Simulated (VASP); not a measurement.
# RbLuO2 (R-3m) in VASP: notebook, part 3 of 3

VASP 6.6.1.

## 5. Electric field gradients, PBEsol (zz strain of +1 %)

Input file INCAR:

```
SYSTEM = RbLuO2
  ALGO = Normal
  EDIFF = 1E-8
  ENCUT = 520
  GGA = PS
  ISIF = 2
  ISMEAR = -1
  LASPH = .True.
  LCHARG = .False.
  LEFG = .True.
  LREAL = .False.
  LWAVE = .False.
  NBANDS = 31
  NELM = 60
  PREC = Accurate
  SIGMA = 0.03
```

Input file KPOINTS:

```
k-points
0
Gamma
  10 10 10
  0 0 0
```

Input file POSCAR:

```
RbLuO2
1.0
    1.7000007853      0.9814959110      6.4471633000
   -1.7000007853      0.9814959110      6.4471633000
    0.0000000000     -1.9629918220      6.4471633000
Rb Lu O
1 1 2
Direct
    0.0000000000      0.0000000000      0.0000000000
    0.5000000000      0.5000000000      0.5000000000
    0.2230000000      0.2230000000      0.2230000000
    0.7770000000      0.7770000000      0.7770000000
```

Potentials or basis: VASP PAW PBE potentials, release 64 (Rb_sv, Lu, O).

Started as:

```bash
cat potpaw_PBE.64/Rb_sv/POTCAR potpaw_PBE.64/Lu/POTCAR potpaw_PBE.64/O/POTCAR > POTCAR
mpirun -np 1 vasp_std > vasp.out
```

OUTCAR:

```text
SYSTEM = RbLuO2
   EDIFF = 1E-8
   ENCUT = 520
   GGA = PS
   ISIF = 2
   ISMEAR = -1
   LASPH = .True.
   LREAL = .False.
   NELM = 60
   PREC = Accurate

 ion  position               nearest neighbor table
   1  0.000  0.000  0.000-   4 2.90   3 2.90   4 2.90   4 2.90   3 2.90   3 2.90   2 3.77   2 3.77
                             2 3.77   2 3.77   2 3.77   2 3.77
   2  0.500  0.500  0.500-   3 2.25   4 2.25   3 2.25   3 2.25   4 2.25   4 2.25   1 3.77   1 3.77
                             1 3.77   1 3.77   1 3.77   1 3.77
   3  0.223  0.223  0.223-   2 2.25   2 2.25   2 2.25   1 2.90   1 2.90   1 2.90
   4  0.777  0.777  0.777-   2 2.25   2 2.25   2 2.25   1 2.90   1 2.90   1 2.90

  LATTYP: Found a trigonal (rhomboedric) cell.
 ALAT       =     6.7393806474
 COS(alpha) =     0.8727410702
[... 1047 lines left out ...]
   1      56.961    56.961  -113.923    -0.000     0.000    -0.000
   2    -105.204  -105.204   210.407    -0.000    -0.000    -0.000
   3       0.149     0.149    -0.297    -0.000    -0.000    -0.000
   4       0.149     0.149    -0.297     0.000     0.000    -0.000
---------------------------------------------------------------------

 Electric field gradients after diagonalization (V/A^2)
 (convention: |V_zz| > |V_xx| > |V_yy|)
----------------------------------------------------------------------
 ion       V_xx      V_yy      V_zz     asymmetry (V_yy - V_xx)/ V_zz
----------------------------------------------------------------------
   1      56.961    56.961  -113.923       0.000
   2    -105.204  -105.204   210.407       0.000
   3       0.149     0.149    -0.297       0.000
   4       0.149     0.149    -0.297       0.000
----------------------------------------------------------------------

           NMR quadrupolar parameters

 Cq : quadrupolar parameter    Cq=e*Q*V_zz/h
 eta: asymmetry parameters     (V_yy - V_xx)/ V_zz
 Q  : nuclear electric quadrupole moment in mb (millibarn)
----------------------------------------------------------------------
 ion       Cq(MHz)       eta       Q (mb)
----------------------------------------------------------------------
   1      -0.275       0.000       1.000
   2       0.509       0.000       1.000
   3      -0.001       0.000       1.000
   4      -0.001       0.000       1.000
----------------------------------------------------------------------
```

OSZICAR:

```text
N       E                     dE             d eps       ncg     rms          rms(c)
DAV:   1     0.352661006696E+03    0.35266E+03   -0.20265E+04 10550   0.447E+03
DAV:   2     0.103752557289E+02   -0.34229E+03   -0.31849E+03  9373   0.678E+02
DAV:   3    -0.288567691421E+02   -0.39232E+02   -0.38612E+02  8597   0.136E+02
[... 11 lines left out ...]
DAV:  15    -0.273315606629E+02    0.83376E-06   -0.44774E-06 12337   0.688E-02    0.111E-03
DAV:  16    -0.273315607873E+02   -0.12434E-06   -0.12541E-06  8531   0.701E-03    0.167E-03
DAV:  17    -0.273315607693E+02    0.17997E-07   -0.51213E-08 10434   0.231E-03    0.106E-03
DAV:  18    -0.273315607513E+02    0.17933E-07   -0.58672E-08  9660   0.165E-03    0.132E-04
DAV:  19    -0.273315607460E+02    0.53660E-08   -0.17805E-09  4982   0.914E-04
   1 F= -.27331561E+02 E0= -.27331561E+02  d E =-.195627E-12
```

It took 24 min on 1 thread of Oxide Virtual Turin-like, shared host; peak memory 0.5 GiB.

Results:

```yaml
Free_energy: -27.3316 eV
Pressure: 0.6 GPa
Largest_force: 0.512 eV/Å
Band_gap_on_the_k_mesh: 3.12 eV (least direct gap 3.19 eV)
Largest_electric_field_gradient_by_atom: Rb -113.9; Lu +210.4; O -0.3 V/Å²
```

Forces in eV/Å, atoms in the order of the input:
```
Rb   0.000  0.000  0.000
Lu   0.000  0.000  0.000
O    0.000  0.000  0.512
O    0.000  0.000 -0.512
```

Stress tensor (GPa, compression positive):
```
0.55 0.00 0.00
0.00 0.55 0.00
0.00 0.00 0.81
```

Electric field gradients, principal values (V/Å²):
| atom | least | middle | greatest (by size) |
| --- | --- | --- | --- |
| 1 Rb | 56.961 | 56.961 | -113.923 |
| 2 Lu | -105.204 | -105.204 | 210.407 |
| 3 O | 0.149 | 0.149 | -0.297 |
| 4 O | 0.149 | 0.149 | -0.297 |

Caveat: the cell differs from its parent crystal (zz strain of +1 %); without QUAD_EFG the Cq values of the log hold for a quadrupole moment of 1 mb, not for the nuclei; the PAW data sets were made with another functional, which shifts forces and pressure a little; spin-orbit coupling is left out, which moves the levels of the heavy elements. A k mesh can miss the band edges.

## 6. Electric field gradients, PBEsol (16.30 Å³/atom)

This run uses another cell than the first one, of 16.30 Å³/atom.

Input file INCAR:

```
SYSTEM = RbLuO2
PREC     = Accurate       ! precision mode
ENCUT    = 520            ! plane-wave cutoff, eV
EDIFF    = 1E-8           ! SCF threshold, eV
ISMEAR   = -1             ! smearing method
SIGMA    = 0.03           ! smearing width, eV
LREAL    = .FALSE.        ! projectors in reciprocal space
LASPH    = .TRUE.         ! aspherical terms in the spheres
NELM     = 80             ! most SCF steps
ALGO     = Normal         ! electronic algorithm
ISIF     = 2              ! what is computed and relaxed
LWAVE    = .FALSE.        ! write WAVECAR
LCHARG   = .FALSE.        ! write CHGCAR
GGA      = PS             ! functional
LEFG     = .TRUE.       
NBANDS   = 31             ! bands
```

Input file KPOINTS:

```
regular mesh
0
G
  10 10 10
  0 0 0
```

Input file POSCAR:

```
RbLuO2
1.0
    1.7112593968      0.9879960734      6.4256049406
   -1.7112593968      0.9879960734      6.4256049406
    0.0000000000     -1.9759921467      6.4256049406
Rb Lu O
1 1 2
Direct
    0.0000000000      0.0000000000      0.0000000000
    0.5000000000      0.5000000000      0.5000000000
    0.2230000000      0.2230000000      0.2230000000
    0.7770000000      0.7770000000      0.7770000000
```

Potentials or basis: VASP PAW PBE potentials, release 64 (Rb_sv, Lu, O).

Started as:

```bash
cat potpaw_PBE.64/Rb_sv/POTCAR potpaw_PBE.64/Lu/POTCAR potpaw_PBE.64/O/POTCAR > POTCAR
mpirun -np 1 vasp_std > vasp.out
```

OUTCAR:

```text
SYSTEM = RbLuO2
   PREC = Accurate
   ENCUT = 520
   EDIFF = 1E-8
   ISMEAR = -1
   LREAL = .FALSE.
   LASPH = .TRUE.
   NELM = 80
   ISIF = 2
   GGA = PS

 ion  position               nearest neighbor table
   1  0.000  0.000  0.000-   4 2.90   3 2.90   4 2.90   4 2.90   3 2.90   3 2.90   2 3.77   2 3.77
                             2 3.77   2 3.77   2 3.77   2 3.77
   2  0.500  0.500  0.500-   3 2.25   4 2.25   3 2.25   3 2.25   4 2.25   4 2.25   1 3.77   1 3.77
                             1 3.77   1 3.77   1 3.77   1 3.77
   3  0.223  0.223  0.223-   2 2.25   2 2.25   2 2.25   1 2.90   1 2.90   1 2.90
   4  0.777  0.777  0.777-   2 2.25   2 2.25   2 2.25   1 2.90   1 2.90   1 2.90

  LATTYP: Found a trigonal (rhomboedric) cell.
 ALAT       =     6.7225697331
 COS(alpha) =     0.8704041615

  Lattice vectors:

 A1 = (   1.7112593968,   0.9879960734,   6.4256049406)
 A2 = (  -1.7112593968,   0.9879960734,   6.4256049406)
 A3 = (   0.0000000000,  -1.9759921467,   6.4256049406)

Analysis of symmetry for initial positions (statically):
=====================================================================
 Subroutine PRICEL returns:
 Original cell was already a primitive cell.

 Routine SETGRP: Setting up the symmetry group for a
[... 1021 lines left out ...]
      0.00000      0.00000     14.97809        -0.000000     -0.000000     -0.440371
 -----------------------------------------------------------------------------------
    total drift:                                0.000000      0.000000      0.000000

  FREE ENERGIE OF THE ION-ELECTRON SYSTEM (eV)
  ---------------------------------------------------
  free  energy   TOTEN  =       -27.3295109060 eV

  energy  without entropy=      -27.3295109060  energy(sigma->0) =      -27.32951091

 Electric field gradients (V/A^2)
---------------------------------------------------------------------
 ion       V_xx      V_yy      V_zz      V_xy      V_xz      V_yz
---------------------------------------------------------------------
   1      55.018    55.018  -110.035    -0.000     0.000    -0.000
   2    -108.188  -108.188   216.376     0.000     0.000    -0.000
   3       0.701     0.701    -1.402    -0.000    -0.000    -0.000
   4       0.701     0.701    -1.402     0.000     0.000    -0.000
---------------------------------------------------------------------

 Electric field gradients after diagonalization (V/A^2)
 (convention: |V_zz| > |V_xx| > |V_yy|)
----------------------------------------------------------------------
 ion       V_xx      V_yy      V_zz     asymmetry (V_yy - V_xx)/ V_zz
----------------------------------------------------------------------
   1      55.018    55.018  -110.035       0.000
   2    -108.188  -108.188   216.376       0.000
   3       0.701     0.701    -1.402       0.000
   4       0.701     0.701    -1.402       0.000
----------------------------------------------------------------------

           NMR quadrupolar parameters

 Cq : quadrupolar parameter    Cq=e*Q*V_zz/h
 eta: asymmetry parameters     (V_yy - V_xx)/ V_zz
 Q  : nuclear electric quadrupole moment in mb (millibarn)
----------------------------------------------------------------------
 ion       Cq(MHz)       eta       Q (mb)
----------------------------------------------------------------------
   1      -0.266       0.000       1.000
   2       0.523       0.000       1.000
   3      -0.003       0.000       1.000
   4      -0.003       0.000       1.000
----------------------------------------------------------------------
```

OSZICAR:

```text
N       E                     dE             d eps       ncg     rms          rms(c)
DAV:   1     0.349960654491E+03    0.34996E+03   -0.20399E+04 10576   0.442E+03
DAV:   2     0.103513352957E+02   -0.33961E+03   -0.31616E+03  9268   0.668E+02
DAV:   3    -0.289051112884E+02   -0.39256E+02   -0.38622E+02  8614   0.136E+02
DAV:   4    -0.317762107218E+02   -0.28711E+01   -0.28598E+01 12094   0.307E+01
DAV:   5    -0.318322246367E+02   -0.56014E-01   -0.55993E-01  9406   0.373E+00    0.139E+01
DAV:   6    -0.274569319933E+02    0.43753E+01   -0.15466E+01 10986   0.538E+01    0.784E+00
DAV:   7    -0.274414049491E+02    0.15527E-01   -0.22883E+00 11022   0.228E+01    0.482E+00
DAV:   8    -0.273838243990E+02    0.57581E-01   -0.11339E+00 11714   0.252E+01    0.175E+00
DAV:   9    -0.273233909748E+02    0.60433E-01   -0.34428E-01 12114   0.150E+01    0.577E-01
DAV:  10    -0.273291451348E+02   -0.57542E-02   -0.78879E-02  8376   0.159E+00    0.193E-01
DAV:  11    -0.273295318899E+02   -0.38676E-03   -0.21538E-03 11736   0.574E-01    0.562E-02
DAV:  12    -0.273295176750E+02    0.14215E-04   -0.16592E-04 10566   0.355E-01    0.343E-02
DAV:  13    -0.273295097913E+02    0.78837E-05   -0.89172E-05 11701   0.143E-01    0.111E-02
DAV:  14    -0.273295115460E+02   -0.17547E-05   -0.89600E-06 10525   0.342E-02    0.644E-03
DAV:  15    -0.273295108433E+02    0.70273E-06   -0.32928E-06 12505   0.533E-02    0.103E-03
DAV:  16    -0.273295109127E+02   -0.69462E-07   -0.92645E-07  8637   0.588E-03    0.147E-03
DAV:  17    -0.273295109060E+02    0.66902E-08   -0.36487E-08  9008   0.148E-03
   1 F= -.27329511E+02 E0= -.27329511E+02  d E =-.152326E-12
```

stdout:

```text
POSCAR found type information on POSCAR RbLuO
 POSCAR found :  3 types and       4 ions
 scaLAPACK will be used
 -----------------------------------------------------------------------------
|                                                                             |
|                                                                             |
|     You enforced a specific xc type in the INCAR file but a different       |
|     I HOPE YOU KNOW WHAT YOU ARE DOING!                                     |
|                                                                             |
 -----------------------------------------------------------------------------

 LDA part: xc-table for (Slater+PW92), standard interpolation
 POSCAR, INCAR and KPOINTS ok, starting setup
 FFT: planning ... GRIDC
 FFT: planning ... GRID_SOFT
 FFT: planning ... GRID
 WAVECAR not read
 entering main loop
ion   1

ion   2

ion   3

ion   4
```

Wall time 21 min (1 thread of Oxide Virtual Turin-like, shared host); peak memory 0.49 GiB.

Results:

```yaml
Free_energy: -27.3295 eV
Pressure: -0.5 GPa
Largest_force: 0.440 eV/Å
Band_gap_on_the_k_mesh: 3.16 eV (least direct gap 3.18 eV)
Largest_electric_field_gradient_by_atom: Rb -110.0; Lu +216.4; O -1.4 V/Å²
```

Forces on the atoms (eV/Å):
```
Rb   0.000  0.000  0.000
Lu   0.000  0.000  0.000
O    0.000  0.000  0.440
O    0.000  0.000 -0.440
```

Stress tensor (GPa, compression positive):
```
-1.14  0.00  0.00
 0.00 -1.14  0.00
 0.00  0.00  0.71
```

Levels at points of the mesh, in eV from the valence-band top:
| k point | band 21 | band 22 | band 23 | band 24 | band 25 | band 26 |
| --- | --- | --- | --- | --- | --- | --- |
| (0.00, 0.00, 0.00) | -0.10 | 0.00 | 0.00 | 3.18 | 4.89 | 6.16 |
| (0.50, 0.00, 0.00) | -1.27 | -0.67 | -0.62 | 4.16 | 4.82 | 6.90 |
| (0.50, 0.50, 0.00) | -1.34 | -0.51 | -0.29 | 3.16 | 6.01 | 6.50 |
| (0.50, 0.50, 0.50) | -0.66 | -0.06 | -0.06 | 3.96 | 5.10 | 6.41 |

Electric field gradients, principal values (V/Å²):
```
atom     least    middle  greatest (by size)
1 Rb    55.018    55.018            -110.035
2 Lu  -108.188  -108.188             216.376
 3 O     0.701     0.701              -1.402
 4 O     0.701     0.701              -1.402
```

Caveat: without QUAD_EFG the Cq values of the log hold for a quadrupole moment of 1 mb, not for the nuclei; the PAW data sets were made with another functional, which shifts forces and pressure a little; spin-orbit coupling is left out, which moves the levels of the heavy elements. A k mesh can miss the band edges.

## 7. Overview

```csv
cell,gap on the mesh (eV),pressure (GPa),largest force (eV/Å)
"a = 6.542 Å, angles 29.5°, 4 atoms",2.92,9.7,1.09
"a = 6.634 Å, angles 29.5°, 4 atoms",3.06,4.0,0.74
"a = 6.701 Å, angles 29.5°, 4 atoms",3.14,0.5,0.51
"a = 6.739 Å, angles 29.2°, 4 atoms",3.12,0.6,0.51
"a = 6.723 Å, angles 29.5°, 4 atoms",3.16,-0.5,0.44
```

Alike in all rows: task electric field gradients; level PBEsol; potentials or basis VASP PAW PBE potentials, release 64 (Rb_sv, Lu, O); no spin polarisation; k mesh 10 × 10 × 10; cutoff (eV) 520; smearing fermi-dirac 0.03 eV.

Caveats: the PAW data sets were made with another functional, which shifts forces and pressure a little; spin-orbit coupling is left out, which moves the levels of the heavy elements; the cell stands under pressure (at least some runs).

Absolute energies hang on the potentials; compare differences alone.
